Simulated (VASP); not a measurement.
# Ir3Rh (I4/mmm) in VASP: a series of runs

Ir3Rh is run at these levels: r2SCAN; tasks: single point.

Program: VASP 6.6.1. These are calculated values, not measurements. Logs are shortened: lines on timing, memory, paths and dates and some standing lists are left out, and cuts for length are marked.

### Step 1. The cell of the first run

Symmetry: I4/mmm, No. 139, tetragonal system. The conventional cell has a = 3.868 Å, b = 3.868 Å, c = 7.746 Å, α = 90.00°, β = 90.00°, γ = 90.00°. Within 3.6 Å of Ir (site symmetry -4m2) lie 8 Ir at 2.74 Å and 4 Rh at 2.74 Å. Ir (site symmetry 4/mmm) has 4 Rh at 2.74 Å and 8 Ir at 2.74 Å within 3.6 Å. Rh (site symmetry 4/mmm) has 12 Ir at 2.74 Å within 3.6 Å.

### Step 2. Single point, r2SCAN (14.49 Å³/atom)

File POSCAR:

```
Ir3Rh
1.0
   -1.9339720537      1.9339720537      3.8732196398
    1.9339720537     -1.9339720537      3.8732196398
    1.9339720537      1.9339720537     -3.8732196398
Ir Rh
3 1
Direct
    0.7500000000      0.2500000000      0.5000000000
    0.2500000000      0.7500000000      0.5000000000
    0.5000000000      0.5000000000      0.0000000000
    0.0000000000      0.0000000000      0.0000000000
```

File INCAR.step1:

```
  ALGO = Normal
  EDIFF = 1E-4
  ENCUT = 520
  GGA = PE
  ISMEAR = 0
  LASPH = T
  LCHARG = F
  LREAL = F
  LWAVE = T
  NBANDS = 29
  NELM = 100
  PREC = Accurate
  SIGMA = 0.1
```

File INCAR.step2:

```
  ALGO = Normal
  EDIFF = 1E-6
  ENCUT = 520
  ISIF = 2
  ISMEAR = 0
  ISTART = 1
  LASPH = T
  LCHARG = F
  LMIXTAU = T
  LREAL = F
  LWAVE = F
  METAGGA = R2SCAN
  NBANDS = 29
  NELM = 100
  PREC = Accurate
  SIGMA = 0.1
```

File KPOINTS:

```
k-points
0
Gamma
  16 16 16
```

Potentials or basis: VASP PAW PBE potentials, release 64 (Ir, Rh_pv).

Command:

```sh
cat potpaw_PBE.64/Ir/POTCAR potpaw_PBE.64/Rh_pv/POTCAR > POTCAR
cp INCAR.step1 INCAR
mpirun -np 1 vasp_std > vasp.out
cp INCAR.step2 INCAR
mpirun -np 1 vasp_std > vasp.out
```

OUTCAR:

```text
EDIFF = 1E-6
   ENCUT = 520
   ISIF = 2
   ISMEAR = 0
   ISTART = 1
   LASPH = T
   LREAL = F
   METAGGA = R2SCAN
   NELM = 100
   PREC = Accurate

 ion  position               nearest neighbor table
   1  0.750  0.250  0.500-   2 2.74   2 2.74   2 2.74   2 2.74   4 2.74   3 2.74   4 2.74   4 2.74
                             3 2.74   3 2.74   4 2.74   3 2.74
   2  0.250  0.750  0.500-   1 2.74   1 2.74   1 2.74   1 2.74   4 2.74   3 2.74   4 2.74   3 2.74
                             4 2.74   4 2.74   3 2.74   3 2.74
   3  0.500  0.500  0.000-   4 2.74   4 2.74   4 2.74   4 2.74   2 2.74   1 2.74   2 2.74   1 2.74
                             2 2.74   2 2.74   1 2.74   1 2.74
   4  0.000  0.000  0.000-   3 2.74   3 2.74   3 2.74   3 2.74   2 2.74   1 2.74   2 2.74   2 2.74
                             1 2.74   1 2.74   2 2.74   1 2.74

  LATTYP: Found a body centered tetragonal cell.
 ALAT       =     3.8679441074
 C/A-ratio  =     2.0027278225

  Lattice vectors:

 A1 = (  -1.9339720537,   1.9339720537,   3.8732196398)
 A2 = (   1.9339720537,  -1.9339720537,   3.8732196398)
 A3 = (   1.9339720537,   1.9339720537,  -3.8732196398)

Analysis of symmetry for initial positions (statically):
=====================================================================
 Subroutine PRICEL returns:
 Original cell was already a primitive cell.

 Routine SETGRP: Setting up the symmetry group for a
 body centered tetragonal supercell.

 Subroutine GETGRP returns: Found 16 space group operations
 (whereof 16 operations were pure point group operations)
 out of a pool of 16 trial point group operations.

The static configuration has the point symmetry D_4h.

Analysis of symmetry for dynamics (positions and initial velocities):
=====================================================================
 Subroutine PRICEL returns:
 Original cell was already a primitive cell.

 Routine SETGRP: Setting up the symmetry group for a
 body centered tetragonal supercell.

 Subroutine GETGRP returns: Found 16 space group operations
 (whereof 16 operations were pure point group operations)
 out of a pool of 16 trial point group operations.

The dynamic configuration has the point symmetry D_4h.

 Subroutine INISYM returns: Found 16 space group operations
 (whereof 16 operations are pure point group operations),
 and found     1 'primitive' translations

----------------------------------------------------------------------------------------

                                     Primitive cell

  volume of cell :      57.9472

  direct lattice vectors                    reciprocal lattice vectors
    -1.933972054  1.933972054  3.873219640     0.000000000  0.258535277  0.129091569
     1.933972054 -1.933972054  3.873219640     0.258535277  0.000000000  0.129091569
     1.933972054  1.933972054 -3.873219640     0.258535277  0.258535277  0.000000000

  length of vectors
     4.741553141  4.741553141  4.741553141     0.288972529  0.288972529  0.365624095

  position of ions in fractional coordinates (direct lattice)
     0.750000000  0.250000000  0.500000000
     0.250000000  0.750000000  0.500000000
     0.500000000  0.500000000  0.000000000
     0.000000000  0.000000000  0.000000000

  ion indices of the primitive-cell ions
   primitive index   ion index
                 1           1
                 2           2
                 3           3
                 4           4

----------------------------------------------------------------------------------------

 KPOINTS: k-points

Automatic generation of k-mesh.
 Grid dimensions read from file:
 generate k-points for:   16   16   16

 Generating k-lattice:

  Cartesian coordinates                     Fractional coordinates (reciprocal lattice)
     0.000000000  0.016158455  0.008068223     0.062500000 -0.000000000  0.000000000
     0.016158455  0.000000000  0.008068223    -0.000000000  0.062500000  0.000000000
     0.016158455  0.016158455  0.000000000     0.000000000  0.000000000  0.062500000

  Length of vectors
     0.018060783  0.018060783  0.022851506

  Shift w.r.t. Gamma in fractional coordinates (k-lattice)
     0.000000000  0.000000000  0.000000000

 Subroutine IBZKPT returns following result:
 ===========================================

 Found    349 irreducible k-points:

 Following reciprocal coordinates:
            Coordinates               Weight
  0.000000  0.000000  0.000000      1.000000
  0.062500  0.000000  0.000000      8.000000
  0.125000  0.000000  0.000000      8.000000
  0.187500  0.000000 -0.000000      8.000000
  0.250000  0.000000  0.000000      8.000000
  0.312500 -0.000000  0.000000      8.000000
[... 16 lines left out ...]
 -0.125000  0.062500  0.000000     16.000000
 -0.062500  0.062500  0.000000      4.000000
 [... further k-points ...]
   k-points           NKPTS =    349   k-points in BZ     NKDIM =    349   number of bands    NBANDS=     29
   number of dos      NEDOS =    301   number of ions     NIONS =      4
   total plane-waves  NPLWV =  46656
   dimension x,y,z NGX =    36 NGY =   36 NGZ =   36
   dimension x,y,z NGXF=    72 NGYF=   72 NGZF=   72
   ions per type =               3   1
   NGX,Y,Z   is equivalent  to a cutoff of  12.62, 12.62, 12.62 a.u.
   NGXF,Y,Z  is equivalent  to a cutoff of  25.24, 25.24, 25.24 a.u.
 SYSTEM =  unknown system
   PREC   = accura    normal or accurate (medium, high low for compatibility)
   ISTART =      1    job   : 0-new  1-cont  2-samecut
   ICHARG =      0    charge: 1-file 2-atom 10-const
   ISPIN  =      1    spin polarized calculation?
   LNONCOLLINEAR =      F non collinear calculations
   LSORBIT =      F    spin-orbit coupling
   LASPH  =      T    aspherical Exc in radial PAW
   ENCUT  =  520.0 eV  38.22 Ry    6.18 a.u.   8.82  8.82  8.82*2*pi/ulx,y,z
   NELM   =    100;   NELMIN=  2; NELMDL=  0     # of ELM steps
   EDIFF  = 0.1E-05   stopping-criterion for ELM
   LREAL  =      F    real-space projection
   EDIFFG = 0.1E-04   stopping-criterion for IOM
   NSW    =      0    number of steps for IOM
   IBRION =     -1    ionic relax: 0-MD 1-quasi-New 2-CG
   NFREE  =      0    steps in history (QN), initial steepest desc. (CG)
   ISIF   =      2    stress and relaxation
   ISYM   =      2    0-nonsym 1-usesym 2-fastsym
   POTIM  = 0.5000    time-step for ionic-motion
   TEBEG  =    0.0;   TEEND  =   0.0 temperature during run
   PSTRESS=    0.0 pullay stress
   NELECT =      42.0000    total number of electrons
   NUPDOWN=      -1.0000    fix difference up-down
   EMIN   =  10.00;   EMAX   =-10.00  energy-range for DOS
   EFERMI =   0.00;   METHOD = LEGACY
   ISMEAR =     0;   SIGMA  =   0.10  broadening in eV -4-tet -1-fermi 0-gaus
   EFERMI_NEDOS =   21; number of points for ismear=-14 and -15
   IALGO  =     38    algorithm
   IMIX   =      4    mixing-type and parameters
     AMIX     =   0.40;   BMIX     =  1.00
     AMIX_MAG =   1.60;   BMIX_MAG =  1.00
  volume/ion in A,a.u.               =      14.49        97.76
  Fermi-wavevector in a.u.,A,eV,Ry     =   1.470552  2.778941 29.422920  2.162524
  Thomas-Fermi vector in A             =   2.585795
   LORBIT       =      0    0 simple, 1 ext, 2 COOP (PROOUT), +10 PAW based schemes
   METAGGA = R2SCAN    functional components
   LHFCALC =     F    Hartree Fock is set to
   AEXX    =    0.0000 exact exchange contribution
   IVDW    =     0    specifies the selected vdW correction
   LEPSILON=     F    determine dielectric tensor
   LRPA    =     F    only Hartree local field effects (RPA)
 non-spin polarized calculation
 Gauss-broadening in eV      SIGMA  =   0.10
  energy-cutoff  :      520.00
  volume of cell :       57.95
 maximum number of plane-waves:      1582
   NGX = 17   NGY = 17   NGZ = 17

 number of electron      41.9999999 magnetization

 Free energy of the ion-electron system (eV)
  ---------------------------------------------------
  ext. energy  EPLUGINS =         0.00000000
  ---------------------------------------------------
  free energy    TOTEN  =      -181.29319095 eV

  energy without entropy =     -181.27404420  energy(sigma->0) =     -181.28361757

 E-fermi :   9.9747     XC(G=0): -15.0864

 val. band max:        9.9738569549   @ k =   0.3750   0.3125   0.0000
 cond. band min:       9.9757327233   @ k =  -0.4375  -0.4375   0.1250
 fundamental gap:      0.0018757684
 Fermi energy:         9.9746851571

 k-point     1 :       0.0000    0.0000    0.0000
  band No.  band energies     occupation
      1     -38.3350      2.00000
      2     -38.3350      2.00000
      3     -38.3300      2.00000
      4      -0.4642      2.00000
      5       2.5836      2.00000
      6       3.0706      2.00000
[... 21 lines left out ...]
     28      19.0868      0.00000
     29      19.1129      0.00000

 k-point     2 :       0.0625    0.0000    0.0000
  band No.  band energies     occupation
      1     -38.3353      2.00000
      2     -38.3351      2.00000
      3     -38.3301      2.00000
      4      -0.3924      2.00000
      5       2.6336      2.00000
      6       3.1152      2.00000
[... 21 lines left out ...]
     28      19.0339      0.00000
     29      19.7234      0.00000

 k-point     3 :       0.1250    0.0000    0.0000
  band No.  band energies     occupation
      1     -38.3361      2.00000
      2     -38.3352      2.00000
      3     -38.3302      2.00000
      4      -0.1802      2.00000
      5       2.7815      2.00000
      6       3.2480      2.00000
[... 21 lines left out ...]
     28      19.0557      0.00000
     29      20.1144      0.00000

 k-point     4 :       0.1875    0.0000   -0.0000
  band No.  band energies     occupation
      1     -38.3373      2.00000
      2     -38.3355      2.00000
      3     -38.3304      2.00000
      4       0.1632      2.00000
      5       3.0205      2.00000
      6       3.4657      2.00000
[... 21 lines left out ...]
     28      19.2273      0.00000
     29      20.3635      0.00000

 k-point     5 :       0.2500    0.0000    0.0000
  band No.  band energies     occupation
      1     -38.3388      2.00000
      2     -38.3358      2.00000
      3     -38.3307      2.00000
      4       0.6213      2.00000
      5       3.3374      2.00000
      6       3.7624      2.00000
[... 21 lines left out ...]
     28      19.5156      0.00000
     29      20.5678      0.00000
[... 510 lines left out ...]
     28      19.0491      0.00000
     29      19.8329      0.00000

 k-point    22 :      -0.1875    0.0625    0.0000
  band No.  band energies     occupation
      1     -38.3376      2.00000
      2     -38.3356      2.00000
      3     -38.3303      2.00000
      4       0.1502      2.00000
      5       3.0057      2.00000
      6       3.4901      2.00000
[... 21 lines left out ...]
     28      18.8111      0.00000
     29      19.5436      0.00000

 k-point    23 :      -0.1250    0.0625    0.0000
  band No.  band energies     occupation
      1     -38.3364      2.00000
      2     -38.3353      2.00000
      3     -38.3301      2.00000
      4      -0.1658      2.00000
      5       2.7934      2.00000
      6       3.2755      2.00000
[... 21 lines left out ...]
     28      18.6499      0.00000
     29      19.1705      0.00000

 k-point    24 :      -0.0625    0.0625    0.0000
  band No.  band energies     occupation
      1     -38.3356      2.00000
      2     -38.3351      2.00000
      3     -38.3301      2.00000
      4      -0.3493      2.00000
      5       2.6672      2.00000
      6       3.1493      2.00000
[... 21 lines left out ...]
     28      18.6894      0.00000
     29      19.2137      0.00000

 [... further k-points ...]

------------------------ aborting loop because EDIFF is reached ----------------------------------------

  FORCE on cell =-STRESS in cart. coord.  units (eV):
  Direction    XX          YY          ZZ          XY          YZ          ZX
  --------------------------------------------------------------------------------------
  -------------------------------------------------------------------------------------
  Total       -2.8462096     -2.8462096     -2.8595263      0.0000000     -0.0000000      0.0000000
  in kB      -78.6946052    -78.6946052    -79.0627960      0.0000000     -0.0000000      0.0000000
  external PRESSURE =     -78.8173355 kB  Pullay stress =       0.0000000 kB

 VOLUME and BASIS-vectors are now :
 -----------------------------------------------------------------------------
  energy-cutoff  :      520.00
  volume of cell :       57.95
      direct lattice vectors                 reciprocal lattice vectors
    -1.933972054  1.933972054  3.873219640     0.000000000  0.258535277  0.129091569
     1.933972054 -1.933972054  3.873219640     0.258535277  0.000000000  0.129091569
     1.933972054  1.933972054 -3.873219640     0.258535277  0.258535277  0.000000000

 POSITION                                       TOTAL-FORCE (eV/Angst)
 -----------------------------------------------------------------------------------
     -0.00000      1.93397      1.93661        -0.000000     -0.000000      0.000000
      1.93397     -0.00000      1.93661        -0.000000      0.000000     -0.000000
      0.00000      0.00000      3.87322         0.000000      0.000000      0.000000
      0.00000      0.00000      0.00000         0.000000      0.000000      0.000000
 -----------------------------------------------------------------------------------
    total drift:                               -0.000000      0.000000      0.000000

  FREE ENERGIE OF THE ION-ELECTRON SYSTEM (eV)
  ---------------------------------------------------
  free  energy   TOTEN  =      -181.2931909512 eV

  energy  without entropy=     -181.2740441965  energy(sigma->0) =     -181.28361757
```

It took 15 min on 1 thread of Intel Xeon 6975P-C (Granite Rapids), shared host; peak memory 0.61 GiB.

What came out:

| Property | Result |
| --- | --- |
| Free energy | -181.2932 eV |
| Pressure | -7.9 GPa |
| Band gap on the k mesh | zero (bands 21 and 22 overlap by 2.27 eV) |

Caveat: the cell stands under tension; the PAW data sets were made with another functional, which shifts forces and pressure a little; spin-orbit coupling is left out, which moves the levels of the heavy elements.

### Step 3. Single point, r2SCAN

This run uses another cell than the first one, of 14.15 Å³/atom.

File POSCAR:

```
Ir3Rh
1.0
   -1.9190887000      1.9190887000      3.8427100700
    1.9190887000     -1.9190887000      3.8427100700
    1.9190887000      1.9190887000     -3.8427100700
Ir Rh
3 1
Direct
    0.7500000000      0.2500000000      0.5000000000
    0.2500000000      0.7500000000      0.5000000000
    0.5000000000      0.5000000000      0.0000000000
    0.0000000000      0.0000000000      0.0000000000
```

File INCAR.step1:

```
SYSTEM = Ir3Rh
PREC = Accurate
ENCUT = 680
ISMEAR = 0
SIGMA = 0.1
LREAL = .False.
LASPH = .True.
NELM = 120
NBANDS = 42
GGA = PE
ALGO = Normal
EDIFF = 1E-5
LWAVE = .True.
LCHARG = .False.
GGA_COMPAT = .False.
```

File INCAR.step2:

```
SYSTEM = Ir3Rh
PREC = Accurate
ENCUT = 680
EDIFF = 1E-6
ISMEAR = 0
SIGMA = 0.1
LREAL = .False.
LASPH = .True.
NELM = 120
ALGO = Normal
ISIF = 2
LWAVE = .False.
LCHARG = .True.
METAGGA = R2SCAN
LMIXTAU = .True.
LELF = .True.
LVHAR = .True.
NBANDS = 42
ISTART = 1
GGA_COMPAT = .False.
```

File KPOINTS:

```
Automatic mesh
0
Gamma
  6 6 6
  0 0 0
```

Potentials or basis: VASP PAW PBE potentials, release 64 (Ir_sv_GW, Rh_sv_GW).

Command:

```sh
cat potpaw_PBE.64/Ir_sv_GW/POTCAR potpaw_PBE.64/Rh_sv_GW/POTCAR > POTCAR
cp INCAR.step1 INCAR
mpirun -np 1 vasp_std > vasp.out
cp INCAR.step2 INCAR
mpirun -np 1 vasp_std > vasp.out
```

Run time: 8.3 min. Hardware: 1 thread of Intel Xeon Platinum 8488C (Sapphire Rapids), shared host; peak memory 0.34 GiB.

It converged, with:

| Property | Result |
| --- | --- |
| Free energy | -182.1102 eV |
| Pressure | -2.7 GPa |
| Band gap on the k mesh | zero (bands 34 and 35 overlap by 2.00 eV) |

Stress tensor (GPa, compression positive):
```
-2.45  0.00  0.00
 0.00 -2.45  0.00
 0.00  0.00 -3.23
```

Levels at points of the mesh, in eV from the Fermi level:
| k point | band 31 | band 32 | band 33 | band 34 | band 35 | band 36 | band 37 | band 38 |
| --- | --- | --- | --- | --- | --- | --- | --- | --- |
| (0.00, 0.00, 0.00) | -1.22 | -1.21 | 0.77 | 1.10 | 1.41 | 1.41 | 1.78 | 2.18 |
| (0.50, 0.00, 0.00) | -1.71 | -1.70 | -1.69 | -1.58 | 0.02 | 0.45 | 0.56 | 1.01 |
| (0.50, 0.50, 0.00) | -1.44 | -1.14 | -0.35 | -0.19 | 0.66 | 0.75 | 0.92 | 1.02 |
| (0.50, 0.50, 0.50) | -0.52 | -0.09 | 0.59 | 0.94 | 1.09 | 1.42 | 1.42 | 1.77 |

Caveat: the PAW data sets were made with another functional, which shifts forces and pressure a little; spin-orbit coupling is left out, which moves the levels of the heavy elements.
